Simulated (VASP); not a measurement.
# Li2O: a GW gap and what it depends on

Aim: test the GW correction to the gap of Li2O. The starting structure is a measured crystal structure from the Crystallography Open Database. Cell and atoms stay as given.

Calculated with VASP 6.6.1; GW on LDA orbitals, with plane waves and PAW data sets made for GW.

### 1. The starting structure

It takes space group Fm-3m (No. 225, cubic). Conventional cell: a = 4.620 Å, b = 4.620 Å, c = 4.620 Å, α = 90.00°, β = 90.00°, γ = 90.00°. O has 8 Li at 2.00 Å nearest. Nearest to Li lie 4 O at 2.00 Å. Farther neighbours and most contacts between anions are not listed.

### 2. G0W0 (response cutoff 100 eV, 4×4×4 mesh)

It reads the orbitals and their derivatives (WAVECAR and WAVEDER) of a run with the empty bands, which follows a ground-state run; neither is shown.

File INCAR:

```
SYSTEM = Li2O
PREC = Accurate
ENCUT = 440
ISMEAR = 0
SIGMA = 0.01
LREAL = .FALSE.
GGA = CA
NBANDS = 56
ALGO = EVGW0
NELMGW = 1
ENCUTGW = 100
NOMEGA = 40
PRECFOCK = Fast
NBANDSGW = 12
LWAVE = .FALSE.
LCHARG = .FALSE.
```

File POSCAR:

```
Li2O
1.0
    0.0000000000      2.3100000000      2.3100000000
    2.3100000000      0.0000000000      2.3100000000
    2.3100000000      2.3100000000      0.0000000000
O Li
1 2
Direct
    0.0000000000      0.0000000000      0.0000000000
    0.7500000000      0.7500000000      0.7500000000
    0.2500000000      0.2500000000      0.2500000000
```

File KPOINTS:

```
Automatic mesh
0
Gamma
4 4 4
0 0 0
```

Potentials, in the order of the species: O_GW and Li_GW (LDA family, release 64).

Command:

```sh
mpirun -np 4 vasp_std
```

The program printed:

```text
[banner, memory and clock lines left out]
running    4 mpi-ranks, on    1 nodes
 distrk:  each k-point on    4 cores,    1 groups
 distr:  one band on    1 cores,    4 groups

 POSCAR found type information on POSCAR O Li
 POSCAR found :  2 types and       3 ions
|                                                                             |
|           W    W    AA    RRRRR   N    N  II  N    N   GGGG   !!!           |
|           W    W   A  A   R    R  NN   N  II  NN   N  G    G  !!!           |
|           W    W  A    A  R    R  N N  N  II  N N  N  G       !!!           |
|           W WW W  AAAAAA  RRRRR   N  N N  II  N  N N  G  GGG   !            |
|           WW  WW  A    A  R   R   N   NN  II  N   NN  G    G                |
|           W    W  A    A  R    R  N    N  II  N    N   GGGG   !!!           |
|                                                                             |
|     The default for ENCUTGWSOFT is different in this version of VASP.       |
|     please manually set ENCUTGWSOFT =100 in the INCAR file.                 |
|                                                                             |

 LDA part: xc-table for (Slater(with rela. corr.)+CA(PZ))
 , standard interpolation
 found WAVECAR, reading the header
 POSCAR, INCAR and KPOINTS ok, starting setup
 FFT: planning ... GRIDC
 FFT: planning ... GRID_SOFT
 FFT: planning ... GRID
 reading WAVECAR
 the WAVECAR file was read successfully
 initial charge from wavefunction
 available memory per node:    153.28 GB, setting MAXMEM to    156957

 The Fermi energy was updated, please check that it is located mid-gap
 values below the HOMO (VB) or above the LUMO (CB) will cause erroneous energies
 E-fermi :   2.3567

 calculate exact exchange contribution
 the WAVEDER file was read successfully
energies w=
    0.000    0.000    1.217    0.000    2.427    0.000    3.624    0.000
    4.801    0.000    5.956    0.000    7.086    0.000    8.190    0.000
    9.271    0.000   10.329    0.000   11.369    0.000   12.394    0.000
   13.409    0.000   14.419    0.000   15.430    0.000   16.448    0.000
   17.481    0.000   18.535    0.000   19.620    0.000   20.744    0.000
   21.920    0.000   23.160    0.000   24.480    0.000   25.899    0.000
   27.440    0.000   29.133    0.000   31.015    0.000   33.135    0.000
   35.557    0.000   38.368    0.000   41.691    0.000   45.698    0.000
   50.647    0.000   56.935    0.000   65.209    0.000   76.593    0.000
   93.237    0.000  119.816    0.000  168.783    0.000  288.119    0.000
 responsefunction array rank=      64
 LDA part: xc-table for (Slater(with rela. corr.)+CA(PZ))
 , standard interpolation

 min. memory requirement per mpi rank     53.5 MB, per node    214.0 MB

 allocating  10 responsefunctions rank=    64
 shmem allocating  40 responsefunctions rank=    64
 response function shared by NCSHMEM nodes    1
 Doing           10  frequencies on each core in blocks of           40
NQ=   1    0.0000    0.0000    0.0000,
|.........|.........|.........|.........|.........|.........|.........|.........
 performed         37000 updates of chi_q(r,r)
 total number of BLAS operations          1.04 Gflops
NQ=   2    0.2500    0.0000    0.0000,
|.........|.........|.........|.........|.........|.........|.........|.........
 performed        122000 updates of chi_q(r,r)
 total number of BLAS operations          3.59 Gflops
NQ=   3    0.5000    0.0000    0.0000,
|.........|.........|.........|.........|.........|.........|.........|.........
 performed        183000 updates of chi_q(r,r)
 total number of BLAS operations          4.93 Gflops
NQ=   4    0.2500    0.2500    0.0000,
|.........|.........|.........|.........|.........|.........|.........|.........
 performed        259000 updates of chi_q(r,r)
 total number of BLAS operations          6.58 Gflops
NQ=   5    0.5000    0.2500    0.0000,
|.........|.........|.........|.........|.........|.........|.........|.........
 performed        366000 updates of chi_q(r,r)
 total number of BLAS operations          9.37 Gflops
NQ=   6   -0.2500    0.2500    0.0000,
|.........|.........|.........|.........|.........|.........|.........|.........
 performed        459000 updates of chi_q(r,r)
 total number of BLAS operations         11.80 Gflops
NQ=   7    0.5000    0.5000    0.0000,
|.........|.........|.........|.........|.........|.........|.........|.........
 performed        515000 updates of chi_q(r,r)
 total number of BLAS operations         13.65 Gflops
NQ=   8   -0.2500    0.5000    0.2500,
|.........|.........|.........|.........|.........|.........|.........|.........
 performed        592000 updates of chi_q(r,r)
 total number of BLAS operations         15.59 Gflops
 resolving degeneracies of screened two electron integrals

 calculate QP shifts <psi_nk| G(iteration)W_0 |psi_nk>: iteration 1
 entering main loop
```

Run time: 11 s. Hardware: 4 MPI ranks of AMD EPYC 7R43, shared host; peak memory 0.39 GiB; 42 s of CPU time.

The logs omit lines about the potential files and the build; timing stands in the text.

Parts of OUTCAR (step 2):

```text
ion  position               nearest neighbor table
   1  0.000  0.000  0.000-   2 2.00   2 2.00   2 2.00   2 2.00   3 2.00   3 2.00   3 2.00   3 2.00

  LATTYP: Found a face centered cubic cell.
 ALAT       =     4.6200000000

 Subroutine GETGRP returns: Found 48 space group operations
 (whereof 48 operations were pure point group operations)

The static configuration has the point symmetry O_h .

 Found      8 irreducible k-points:

   k-points           NKPTS =      8   k-points in BZ     NKDIM =     64   number of bands    NBANDS=     56

   dimension x,y,z NGX =    24 NGY =   24 NGZ =   24
   dimension x,y,z NGXF=    48 NGYF=   48 NGZF=   48

   ENCUT  =  440.0 eV  32.34 Ry    5.69 a.u.   5.59  5.59  5.59*2*pi/ulx,y,z

   NELECT =       8.0000    total number of electrons

  energy-cutoff  :      440.00
  volume of cell :       24.65
      direct lattice vectors                 reciprocal lattice vectors
     0.000000000  2.310000000  2.310000000    -0.216450216  0.216450216  0.216450216
     2.310000000  0.000000000  2.310000000     0.216450216 -0.216450216  0.216450216
     2.310000000  2.310000000  0.000000000     0.216450216  0.216450216 -0.216450216

 k-points in reciprocal lattice and weights: Automatic mesh
   0.00000000  0.00000000  0.00000000       0.016
   0.25000000  0.00000000  0.00000000       0.125
   0.50000000  0.00000000  0.00000000       0.062
   0.25000000  0.25000000  0.00000000       0.094
   0.50000000  0.25000000  0.00000000       0.375
  -0.25000000  0.25000000  0.00000000       0.188
   0.50000000  0.50000000  0.00000000       0.047
  -0.25000000  0.50000000  0.25000000       0.094

 E-fermi :   2.3567

 QP shifts <psi_nk| G(iteration)W_0 |psi_nk>: iteration 1
 for sc-GW calculations column KS-energies equals QP-energies in previous step
 and V_xc(KS)=  KS-energies - (<T + V_ion + V_H > + <T+V_H+V_ion>^1  + <V_x>^1)
 k-point   1 :       0.0000    0.0000    0.0000
  band No.  KS-energies  QP-energies   sigma(KS)   V_xc(KS)     V^pw_x(r,r')   Z            occupation Imag(sigma)
      1     -15.1986     -17.5670     -21.9429     -18.6142     -30.3205       0.7115       2.0000       1.2451
      2      -0.0454      -1.1337     -20.5107     -19.0813     -24.5257       0.7614       2.0000       0.1879
      3      -0.0454      -1.1337     -20.5107     -19.0813     -24.5257       0.7614       2.0000       0.1879
      4      -0.0454      -1.1337     -20.5107     -19.0813     -24.5257       0.7614       2.0000       0.1879
      5       5.1943       6.3982      -8.2120      -9.6776      -4.8119       0.8215       0.0000      -0.1343
      6      11.5674      13.5428      -6.3437      -8.7351      -2.5109       0.8261       0.0000      -0.1538
      7      11.5674      13.5428      -6.3437      -8.7351      -2.5109       0.8261       0.0000      -0.1538
      8      11.5674      13.5428      -6.3437      -8.7351      -2.5109       0.8261       0.0000      -0.1538
    ...

 k-point   2 :       0.2500    0.0000    0.0000
  band No.  KS-energies  QP-energies   sigma(KS)   V_xc(KS)     V^pw_x(r,r')   Z            occupation Imag(sigma)
      1     -15.0739     -17.4341     -22.1107     -18.8202     -30.4830       0.7173       2.0000       1.2269
      2      -1.6201      -2.9588     -18.0363     -16.2638     -21.9018       0.7553       2.0000       0.2183
      3      -0.2877      -1.4073     -20.1801     -18.7111     -24.1967       0.7621       2.0000       0.1925
      4      -0.2877      -1.4073     -20.1801     -18.7111     -24.1967       0.7621       2.0000       0.1925
      5       6.5712       8.0255      -9.3777     -11.1845      -5.9963       0.8049       0.0000      -0.1464
      6      11.4380      13.3365      -8.0614     -10.4290      -4.1198       0.8019       0.0000      -0.2001
      7      12.0619      13.9675      -6.5835      -8.9098      -2.6639       0.8191       0.0000      -0.1803
      8      12.0619      13.9675      -6.5835      -8.9098      -2.6639       0.8191       0.0000      -0.1803
    ...

 k-point   3 :       0.5000    0.0000    0.0000
  band No.  KS-energies  QP-energies   sigma(KS)   V_xc(KS)     V^pw_x(r,r')   Z            occupation Imag(sigma)
      1     -14.9349     -17.2844     -22.3147     -19.0669     -30.6864       0.7234       2.0000       1.2030
      2      -2.8570      -4.3420     -16.7289     -14.7396     -20.6927       0.7465       2.0000       0.2673
      3      -0.5016      -1.6469     -19.9388     -18.4306     -23.9747       0.7594       2.0000       0.1976
      4      -0.5016      -1.6469     -19.9388     -18.4306     -23.9747       0.7594       2.0000       0.1976
      5       9.0364      10.8119     -10.8687     -13.1532      -7.2267       0.7772       0.0000      -0.2146
      6       9.6343      11.2607      -7.9418      -9.9434      -4.0207       0.8126       0.0000      -0.1768
      7      11.7417      13.4756      -6.3281      -8.4417      -2.4331       0.8203       0.0000      -0.1863
      8      11.7417      13.4756      -6.3281      -8.4417      -2.4331       0.8203       0.0000      -0.1863
    ...

 k-point   4 :       0.2500    0.2500    0.0000
  band No.  KS-energies  QP-energies   sigma(KS)   V_xc(KS)     V^pw_x(r,r')   Z            occupation Imag(sigma)
      1     -15.0404     -17.4000     -22.1509     -18.8742     -30.5215       0.7201       2.0000       1.2235
      2      -1.1121      -2.4243     -18.8279     -17.0903     -22.7444       0.7552       2.0000       0.2055
      3      -0.8080      -1.9873     -19.3922     -17.8405     -23.3704       0.7600       2.0000       0.2024
      4      -0.8080      -1.9873     -19.3922     -17.8405     -23.3704       0.7600       2.0000       0.2024
      5       5.9472       7.3785      -8.5908     -10.3489      -5.2768       0.8141       0.0000      -0.1358
      6      12.2279      14.2851      -8.0486     -10.6128      -4.0232       0.8023       0.0000      -0.2123
      7      12.2279      14.2851      -8.0486     -10.6128      -4.0232       0.8023       0.0000      -0.2123
      8      13.2469      15.0812      -6.5161      -8.7552      -2.5406       0.8192       0.0000      -0.1806
    ...

[... 4 further parts left out ...]
```

G0W0 (response cutoff 100 eV, 4×4×4 mesh): the quasiparticle gap on this mesh is 7.214 eV, +2.410 eV from the LDA gap on the same points, with 56 bands.

### 3. G0W0 (response cutoff 160 eV, 4×4×4 mesh)

It reads the orbitals and their derivatives (WAVECAR and WAVEDER) of a run with the empty bands, which follows a ground-state run; neither is shown.

Edit INCAR of step 2 so:

```diff
@@ -7,6 +7,6 @@
 GGA = CA
-NBANDS = 56
+NBANDS = 116
 ALGO = EVGW0
 NELMGW = 1
-ENCUTGW = 100
+ENCUTGW = 160
 NOMEGA = 40
```

POSCAR is that of step 2.

KPOINTS is that of step 2.

Command:

```sh
mpirun -np 4 vasp_std
```

The program printed:

```text
[banner, memory and clock lines left out]
running    4 mpi-ranks, on    1 nodes
[...]
|                                                                             |
|           W    W    AA    RRRRR   N    N  II  N    N   GGGG   !!!           |
|           W    W   A  A   R    R  NN   N  II  NN   N  G    G  !!!           |
|           W    W  A    A  R    R  N N  N  II  N N  N  G       !!!           |
|           W WW W  AAAAAA  RRRRR   N  N N  II  N  N N  G  GGG   !            |
|           WW  WW  A    A  R   R   N   NN  II  N   NN  G    G                |
|           W    W  A    A  R    R  N    N  II  N    N   GGGG   !!!           |
|                                                                             |
|     The default for ENCUTGWSOFT is different in this version of VASP.       |
|     please manually set ENCUTGWSOFT =160 in the INCAR file.                 |
|                                                                             |

 LDA part: xc-table for (Slater(with rela. corr.)+CA(PZ))
[...]
total number of BLAS operations         39.93 Gflops
NQ=   4    0.2500    0.2500    0.0000,
|.........|.........|.........|.........|.........|.........|.........|.........
 performed        547000 updates of chi_q(r,r)
 total number of BLAS operations         59.98 Gflops
NQ=   5    0.5000    0.2500    0.0000,
|.........|.........|.........|.........|.........|.........|.........|.........
 performed        771000 updates of chi_q(r,r)
 total number of BLAS operations         82.90 Gflops
NQ=   6   -0.2500    0.2500    0.0000,
|.........|.........|.........|.........|.........|.........|.........|.........
 performed        967000 updates of chi_q(r,r)
 total number of BLAS operations        104.42 Gflops
NQ=   7    0.5000    0.5000    0.0000,
|.........|.........|.........|.........|.........|.........|.........|.........
 performed       1085000 updates of chi_q(r,r)
 total number of BLAS operations        117.19 Gflops
NQ=   8   -0.2500    0.5000    0.2500,
|.........|.........|.........|.........|.........|.........|.........|.........
 performed       1248000 updates of chi_q(r,r)
 total number of BLAS operations        132.41 Gflops
 resolving degeneracies of screened two electron integrals

 calculate QP shifts <psi_nk| G(iteration)W_0 |psi_nk>: iteration 1
 entering main loop
[key lines of the parts left out:]
E-fermi :   2.3567
```

It took 23 s on 4 MPI ranks; peak memory 0.46 GiB.

OUTCAR, selected parts (step 3):

```text
 QP shifts <psi_nk| G(iteration)W_0 |psi_nk>: iteration 1
 for sc-GW calculations column KS-energies equals QP-energies in previous step
 and V_xc(KS)=  KS-energies - (<T + V_ion + V_H > + <T+V_H+V_ion>^1  + <V_x>^1)
 k-point   1 :       0.0000    0.0000    0.0000
  band No.  KS-energies  QP-energies   sigma(KS)   V_xc(KS)     V^pw_x(r,r')   Z            occupation Imag(sigma)
      1     -15.1986     -17.6838     -22.1301     -18.6142     -30.3205       0.7068       2.0000       1.2750
      2      -0.0454      -1.3568     -20.8101     -19.0813     -24.5257       0.7585       2.0000       0.1909
      3      -0.0454      -1.3568     -20.8101     -19.0813     -24.5257       0.7585       2.0000       0.1909
      4      -0.0454      -1.3568     -20.8101     -19.0813     -24.5257       0.7585       2.0000       0.1909
      5       5.1943       6.3862      -8.2248      -9.6776      -4.8119       0.8205       0.0000      -0.1289
      6      11.5674      13.4748      -6.4254      -8.7351      -2.5109       0.8258       0.0000      -0.1531
      7      11.5674      13.4748      -6.4254      -8.7351      -2.5109       0.8258       0.0000      -0.1531
      8      11.5674      13.4748      -6.4254      -8.7351      -2.5109       0.8258       0.0000      -0.1531
    ...

[... 1 part as in an earlier step ...]

[... 2 further parts left out ...]
[key lines of the parts left out:]
E-fermi :   2.3567
```

G0W0 (response cutoff 160 eV, 4×4×4 mesh): the quasiparticle gap on this mesh is 7.409 eV, +2.605 eV from the LDA gap on the same points, with 116 bands.

### 4. G0W0 (response cutoff 240 eV, 4×4×4 mesh)

It reads the orbitals and their derivatives (WAVECAR and WAVEDER) of a run with the empty bands, which follows a ground-state run; neither is shown.

Edit INCAR of step 3 so:

```diff
@@ -7,6 +7,6 @@
 GGA = CA
-NBANDS = 116
+NBANDS = 212
 ALGO = EVGW0
 NELMGW = 1
-ENCUTGW = 160
+ENCUTGW = 240
 NOMEGA = 40
```

POSCAR is that of step 3.

KPOINTS is that of step 3.

Command:

```sh
mpirun -np 4 vasp_std
```

The program printed:

```text
[banner, memory and clock lines left out]
running    4 mpi-ranks, on    1 nodes
[...]
|                                                                             |
|           W    W    AA    RRRRR   N    N  II  N    N   GGGG   !!!           |
|           W    W   A  A   R    R  NN   N  II  NN   N  G    G  !!!           |
|           W    W  A    A  R    R  N N  N  II  N N  N  G       !!!           |
|           W WW W  AAAAAA  RRRRR   N  N N  II  N  N N  G  GGG   !            |
|           WW  WW  A    A  R   R   N   NN  II  N   NN  G    G                |
|           W    W  A    A  R    R  N    N  II  N    N   GGGG   !!!           |
|                                                                             |
|     The default for ENCUTGWSOFT is different in this version of VASP.       |
|     please manually set ENCUTGWSOFT =240 in the INCAR file.                 |
|                                                                             |

 LDA part: xc-table for (Slater(with rela. corr.)+CA(PZ))
[...]
total number of BLAS operations        233.89 Gflops
NQ=   4    0.2500    0.2500    0.0000,
|.........|.........|.........|.........|.........|.........|.........|.........
 performed       1009000 updates of chi_q(r,r)
 total number of BLAS operations        330.11 Gflops
NQ=   5    0.5000    0.2500    0.0000,
|.........|.........|.........|.........|.........|.........|.........|.........
 performed       1420000 updates of chi_q(r,r)
 total number of BLAS operations        476.77 Gflops
NQ=   6   -0.2500    0.2500    0.0000,
|.........|.........|.........|.........|.........|.........|.........|.........
 performed       1780000 updates of chi_q(r,r)
 total number of BLAS operations        604.09 Gflops
NQ=   7    0.5000    0.5000    0.0000,
|.........|.........|.........|.........|.........|.........|.........|.........
 performed       1998000 updates of chi_q(r,r)
 total number of BLAS operations        690.22 Gflops
NQ=   8   -0.2500    0.5000    0.2500,
|.........|.........|.........|.........|.........|.........|.........|.........
 performed       2297000 updates of chi_q(r,r)
 total number of BLAS operations        793.99 Gflops
 resolving degeneracies of screened two electron integrals

 calculate QP shifts <psi_nk| G(iteration)W_0 |psi_nk>: iteration 1
 entering main loop
[key lines of the parts left out:]
E-fermi :   2.3567
```

Elapsed: 38 s, on 4 MPI ranks; peak memory 0.63 GiB; 2.5 min of CPU time.

Parts of OUTCAR (step 4):

```text
 QP shifts <psi_nk| G(iteration)W_0 |psi_nk>: iteration 1
 for sc-GW calculations column KS-energies equals QP-energies in previous step
 and V_xc(KS)=  KS-energies - (<T + V_ion + V_H > + <T+V_H+V_ion>^1  + <V_x>^1)
 k-point   1 :       0.0000    0.0000    0.0000
  band No.  KS-energies  QP-energies   sigma(KS)   V_xc(KS)     V^pw_x(r,r')   Z            occupation Imag(sigma)
      1     -15.1986     -17.7817     -22.3426     -18.6142     -30.3205       0.6928       2.0000       0.9890
      2      -0.0454      -1.5216     -21.0319     -19.0813     -24.5257       0.7568       2.0000      -0.0167
      3      -0.0454      -1.5216     -21.0319     -19.0813     -24.5257       0.7568       2.0000      -0.0167
      4      -0.0454      -1.5216     -21.0319     -19.0813     -24.5257       0.7568       2.0000      -0.0167
      5       5.1943       6.3322      -8.2967      -9.6776      -4.8119       0.8240       0.0000      -0.1280
      6      11.5674      13.4339      -6.4805      -8.7351      -2.5109       0.8279       0.0000      -0.1211
      7      11.5674      13.4339      -6.4805      -8.7351      -2.5109       0.8279       0.0000      -0.1211
      8      11.5674      13.4339      -6.4805      -8.7351      -2.5109       0.8279       0.0000      -0.1211
    ...

[... 1 part as in an earlier step ...]

[... 2 further parts left out ...]
[key lines of the parts left out:]
E-fermi :   2.3567
```

G0W0 (response cutoff 240 eV, 4×4×4 mesh): the quasiparticle gap on this mesh is 7.534 eV, +2.730 eV from the LDA gap on the same points, with 212 bands.

(Part 1 of 2 ends here.)

[Lines on the potential files, build, host, timing and source positions are cut from VASP's logs without a mark.]

[Logs are printed without paths, hosts, clocks, repeated set-up lines and the standing remarks that a program may print on its own settings, such as how far it seeks lower states.]

[Hosts, paths, dates, database ids (printed as entryN), source tags and the programs' standing remarks are cut or masked in the printed files.]
